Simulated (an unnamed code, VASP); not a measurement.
## Li16S7 (V_S): VASP beside the unnamed code

Wanted: the spread between two codes on one cell, functional and k mesh. The cell is taken from a series of runs on this material, whose earlier steps may have relaxed, scaled, displaced or heated it; both programs get it as it stands.

Calculated with the unnamed code; plane waves, with VASP 6.6.1 beside it; PBE0 form with 25.4 % exact exchange.

In doubt: a hybrid run on one k-point (step 3), which bears on gaps, levels and energies.

## 1. The starting structure

The cell holds 23 atoms: 16 Li and 7 S. Cell: a = 8.069 Å, b = 8.069 Å, c = 8.069 Å, α = 60.0°, β = 60.0°, γ = 60.0°. It derives from Li2S (Li2S (Fm-3m)). Nearest the centre at fractional (0.500, 0.500, 0.500): Li14 at 2.84 Å, Li1 at 2.84 Å, Li8 at 2.85 Å, Li12 at 2.85 Å, Li9 at 2.85 Å, Li5 at 2.85 Å, Li3 at 2.86 Å, Li16 at 2.86 Å. The cell carries charge +2.

Coordinates:

```xyz
23
Lattice="0.0000 5.7054 5.7054 5.7054 0.0000 5.7054 5.7054 5.7054 0.0000" Properties=species:S:1:pos:R:3 pbc="T T T"
Li    4.0603    4.0774    4.0557
Li    1.3782    1.3659    1.3666
Li    7.3634    7.3549    4.0627
Li    4.3427    4.3464    1.3658
Li    7.3549    4.0549    7.3483
Li    4.3474    1.3785    4.3407
Li   10.0470    7.0781    7.0699
Li    7.3621    4.0721    4.0676
Li    4.0739    7.3591    7.3557
Li    1.3710    4.3435    4.3370
Li    7.0813   10.0548    7.0757
Li    4.0631    7.3454    4.0563
Li    7.0768    7.0816   10.0413
Li    4.0745    4.0655    7.3503
Li   10.0531   10.0412   10.0429
Li    7.3532    7.3675    7.3469
S     5.7109    5.7104   11.4096
S     2.8656    8.5557    5.7049
S     2.8705    5.7109    8.5603
S     5.7120    2.8739    2.8602
S     5.7126    8.5496    2.8544
S     8.5482    5.7120    8.5442
S     2.8617    2.8696    5.7036
```

## 2. VASP: single point, PBE0 form with 25.4 % exact exchange

With cell and atoms fixed, the geometry can't cause a difference; cores, projectors, grids and the points listed under the comparison can.

Lines of VASP's logs that name or quote its potential files are left out.

The run reads the wave functions of an earlier VASP run, which isn't shown here.

File INCAR:

```
SYSTEM = Li16S7
PREC = Accurate
ENCUT = 650
EDIFF = 1E-06
NELM = 100
ISMEAR = -1
SIGMA = 0.01
LREAL = Auto
ALGO = Normal
LHFCALC = .TRUE.
AEXX = 0.254
GGA = PE
LASPH = .TRUE.
NELECT = 88
NBANDS = 67
PRECFOCK = Fast
LORBIT = 11
LWAVE = .FALSE.
LCHARG = .FALSE.
ISIF = 2
```

File POSCAR:

```
Li16S7
1.0
    0.0000000000      5.7053755859      5.7053755859
    5.7053755859      0.0000000000      5.7053755859
    5.7053755859      5.7053755859      0.0000000000
Li S
16 7
Direct
    0.3569243429      0.3539244047      0.3577331312
    0.1186830738      0.1208474464      0.1207181578
    0.3552959716      0.3567905383      0.9338174458
    0.1200238728      0.1193623948      0.6417908502
    0.3547818097      0.9331868816      0.3559271565
    0.1202250745      0.6405881059      0.1213873481
    0.3594052532      0.8797647485      0.8811982792
    0.0681489552      0.6447855236      0.6455862593
    0.9325373946      0.3567219932      0.3573208325
    0.6405790468      0.1195791188      0.1207168256
    0.8806799411      0.3594947060      0.8816660263
    0.6431227351      0.0678365095      0.6443239373
    0.8804014974      0.8795647602      0.3608110271
    0.6433638196      0.6449471241      0.0692013251
    0.8790908971      0.8811660174      0.8808679048
    0.6451187286      0.6426046990      0.6462098791
    0.9998504848      0.9999424176      0.0010255220
    0.9986126802      0.0013025940      0.5009688025
    0.9991189268      0.5012784195      0.0018483641
    0.0019318527      0.4993814018      0.5017878782
    0.4987762719      0.0015200909      0.9997473976
    0.5002298168      0.9973355618      0.5009295196
    0.5005393824      0.4991471271      0.0024310724
```

File KPOINTS:

```
Automatic mesh
0
Gamma
1 1 1
0 0 0
```

PAW data sets: Li_sv and S (PBE family, release 64).

The run is started by

```sh
$ export OMP_NUM_THREADS=3
$ mpirun -np 1 vasp_gam
```

Numbers of over 12 decimals in the logs are rounded to 6 here.

Output:

```text
[banner, memory and clock lines left out]
running    1 mpi-ranks, on    1 nodes
 distrk:  each k-point on    1 cores,    1 groups
 distr:  one band on    1 cores,    1 groups
 Offloading initialized ...    1 GPUs detected
 POSCAR found type information on POSCAR LiS
 POSCAR found :  2 types and      23 ions
 LDA part: xc-table for (Slater+PW92), standard interpolation
 found WAVECAR, reading the header
 POSCAR, INCAR and KPOINTS ok, starting setup
 FFT: planning ... GRIDC
 FFT: planning ... GRID_SOFT
 FFT: planning ... GRID
 reading WAVECAR
 the WAVECAR file was read successfully
 initial charge from wavefunction
 entering main loop
       N       E                     dE             d eps       ncg     rms          rms(c)
DAV:   1    -0.109492101097E+03   -0.10949E+03   -0.13260E+00   150   0.595E+00    0.297E+00
DAV:   2    -0.109513112266E+03   -0.21011E-01   -0.15013E-01   196   0.111E+00    0.208E+00
DAV:   3    -0.109512403133E+03    0.70913E-03   -0.48450E-03   220   0.302E-01    0.116E+00
DAV:   4    -0.109511396728E+03    0.10064E-02   -0.16764E-04   172   0.691E-02    0.640E-01
DAV:   5    -0.109511052253E+03    0.34447E-03   -0.31688E-04   204   0.538E-02    0.347E-01
DAV:   6    -0.109510956242E+03    0.96011E-04   -0.76013E-05   220   0.310E-02    0.191E-01
DAV:   7    -0.109510928136E+03    0.28105E-04   -0.24139E-05   204   0.163E-02    0.105E-01
DAV:   8    -0.109510919827E+03    0.83090E-05   -0.78929E-06   212   0.979E-03    0.555E-02
DAV:   9    -0.109510917329E+03    0.24985E-05   -0.18323E-06   132   0.618E-03    0.298E-02
DAV:  10    -0.109510916674E+03    0.65447E-06   -0.13718E-06   132   0.519E-03
   1 F= -.10951092E+03 E0= -.10951092E+03  d E =-.582234E-14
```

OUTCAR, selected parts (step 2):

```text
NELECT = 88

 ion  position               nearest neighbor table
   1  0.357  0.354  0.358-  20 2.37  23 2.37  22 2.37
   2  0.119  0.121  0.121-  17 2.37  21 2.51  18 2.51  19 2.51
   3  0.355  0.357  0.934-  21 2.37  23 2.37  19 2.37
   4  0.120  0.119  0.642-  17 2.37  20 2.51  22 2.51  18 2.51
   5  0.355  0.933  0.356-  22 2.37  21 2.37  18 2.37
   6  0.120  0.641  0.121-  17 2.37  19 2.50  23 2.51  20 2.51
   7  0.359  0.880  0.881-  17 2.37  21 2.50  22 2.51  23 2.51
   8  0.068  0.645  0.646-  20 2.37  19 2.37  18 2.37
   9  0.933  0.357  0.357-  19 2.37  18 2.37  20 2.37
  10  0.641  0.120  0.121-  17 2.37  23 2.50  22 2.51  21 2.51
  11  0.881  0.359  0.882-  17 2.37  20 2.50  23 2.51  19 2.51
  12  0.643  0.068  0.644-  21 2.37  18 2.37  22 2.37
  13  0.880  0.880  0.361-  17 2.37  18 2.51  22 2.51  20 2.51
  14  0.643  0.645  0.069-  23 2.37  19 2.37  21 2.37
  15  0.879  0.881  0.881-  17 2.37  19 2.50  18 2.50  21 2.51
  16  0.645  0.643  0.646-  22 2.37  23 2.37  20 2.38
  17  1.000  1.000  0.001-   4 2.37  10 2.37   6 2.37   2 2.37  11 2.37   7 2.37  15 2.37  13 2.37

  LATTYP: Found a face centered cubic cell.
 ALAT       =    11.4107511718

 Subroutine GETGRP returns: Found  1 space group operations
 (whereof  1 operations were pure point group operations)

The static configuration has the point symmetry C_1 .

 Found      1 irreducible k-points:

   k-points           NKPTS =      1   k-points in BZ     NKDIM =      1   number of bands    NBANDS=     67

   dimension x,y,z NGX =    70 NGY =   70 NGZ =   70
   dimension x,y,z NGXF=   140 NGYF=  140 NGZF=  140

   ENCUT  =  650.0 eV  47.77 Ry    6.91 a.u.  16.77 16.77 16.77*2*pi/ulx,y,z

 k-points in reciprocal lattice and weights: Automatic mesh
   0.00000000  0.00000000  0.00000000       1.000

  exchange ACFDT corr.  =         0.00000000  see jH, gK, PRB 81, 115126

 average (electrostatic) potential at core
       1 -56.1622       2 -55.8526       3 -56.1678       4 -55.8503       5 -56.1635
       6 -55.8516       7 -55.8540       8 -56.1695       9 -56.1654      10 -55.8514
      11 -55.8520      12 -56.1674      13 -55.8543      14 -56.1663      15 -55.8489
      16 -56.1712      17 -83.5160      18 -83.7550      19 -83.7546      20 -83.7551
      21 -83.7540      22 -83.7573      23 -83.7568

 E-fermi :   0.1949

 k-point     1 :       0.0000    0.0000    0.0000
  band No.  band energies     occupation
    ...
     40      -0.3980      2.00000
     41      -0.3972      2.00000
     42      -0.1410      2.00000
     43      -0.1404      2.00000
     44      -0.1394      2.00000
     45       3.7547      0.00000
     46       5.3504      0.00000
     47       5.8146      0.00000
     48       5.8161      0.00000
     49       7.5059      0.00000
    ...

  Total       -5.4997175     -5.5065448     -5.4980717     -0.0001170     -0.0091778     -0.0007485
  in kB      -23.7229259    -23.7523751    -23.7158265     -0.0005047     -0.0395882     -0.0032285
  external PRESSURE =     -23.7303758 kB  Pullay stress =       0.0000000 kB

  energy-cutoff  :      650.00
  volume of cell :      371.43
      direct lattice vectors                 reciprocal lattice vectors
     0.000000000  5.705375586  5.705375586    -0.087636649  0.087636649  0.087636649
     5.705375586  0.000000000  5.705375586     0.087636649 -0.087636649  0.087636649
     5.705375586  5.705375586  0.000000000     0.087636649  0.087636649 -0.087636649

 POSITION                                       TOTAL-FORCE (eV/Angst)
 -----------------------------------------------------------------------------------
      4.06027      4.07739      4.05566        -0.010431     -0.011155     -0.009280
      1.37822      1.36587      1.36661         0.005715      0.012238      0.012517
      7.36340      7.35488      4.06272         0.008972      0.011022     -0.011994
      4.34267      4.34644      1.36579        -0.010779     -0.011177      0.005437
      7.35488      4.05486      7.34835         0.007781     -0.010746      0.005519
      4.34736      1.37849      4.34072        -0.008732      0.005906     -0.011397
     10.04696      7.07811      7.06993        -0.008312      0.007127      0.009871
      7.36206      4.07213      4.06756         0.013081     -0.012679     -0.014563
      4.07388      7.35913      7.35571        -0.008800      0.012587      0.010063
      1.37098      4.34348      4.33699         0.004311     -0.009159     -0.011543
      7.08129     10.05485      7.07566         0.008464     -0.010582      0.009299
      4.06314      7.34537      4.05629        -0.011132      0.012550     -0.010929
      7.07681      7.08158     10.04127         0.002738      0.003865     -0.005360
      4.07449      4.06545      7.35030        -0.010112     -0.009336      0.015769
     10.05307     10.04123     10.04293        -0.005674     -0.003366     -0.005878
      7.35317      7.36751      7.34695         0.005053      0.011773      0.009121
      5.71090      5.71037     11.40957         0.008909      0.010112     -0.003017
      2.86565      8.55568      5.70489         0.002395     -0.005380      0.002460
      2.87053      5.71089      8.56033         0.000152      0.003719      0.002683
      5.71205      2.87391      2.86018         0.004208     -0.001891     -0.003476
      5.71261      8.54964      2.85438         0.003949     -0.003269      0.001843
      8.54817      5.71199      8.54417        -0.000806      0.003857     -0.000867
      2.86169      2.86964      5.70359        -0.000952     -0.006016      0.003722
 -----------------------------------------------------------------------------------
    total drift:                                0.022230      0.008136     -0.009102

  FREE ENERGIE OF THE ION-ELECTRON SYSTEM (eV)
  ---------------------------------------------------
  free  energy   TOTEN  =      -109.5109166743 eV

  energy  without entropy=     -109.5109166743  energy(sigma->0) =     -109.51091667

 total charge
# of ion       s       p       d       tot
------------------------------------------
    1        2.018   0.062   0.000   2.081
    2        2.015   0.061   0.000   2.076
    3        2.018   0.062   0.000   2.081
    4        2.015   0.061   0.000   2.076
    5        2.018   0.062   0.000   2.081
    6        2.015   0.061   0.000   2.076
    7        2.015   0.061   0.000   2.076
    8        2.018   0.062   0.000   2.080
    9        2.018   0.062   0.000   2.081
   10        2.015   0.061   0.000   2.076
   11        2.015   0.061   0.000   2.076
   12        2.018   0.062   0.000   2.081
   13        2.015   0.061   0.000   2.076
   14        2.018   0.062   0.000   2.081
   15        2.015   0.061   0.000   2.076
   16        2.018   0.062   0.000   2.080
   17        1.276   2.583   0.000   3.859
   18        1.277   2.540   0.000   3.818
   19        1.277   2.540   0.000   3.818
   20        1.277   2.540   0.000   3.818
   21        1.277   2.540   0.000   3.818
   22        1.277   2.541   0.000   3.818
   23        1.277   2.540   0.000   3.818
--------------------------------------------------
tot         41.205  18.810   0.000  60.015
```

The run ends at a pressure of -2.37 GPa, with forces up to 0.023 eV/Å.

(Continued in part 2 of 2.)

[Lines on the potential files, build, host, timing and source positions are cut from VASP's logs without a mark.]

[Logs are printed without paths, hosts, clocks, repeated set-up lines and the standing remarks that a program may print on its own settings, such as how far it seeks lower states.]

[Hosts, paths, dates, database ids (printed as entryN), source tags and the programs' standing remarks are cut or masked in the printed files.]

[VASP runs that did not converge can be left out without a line of their own.]
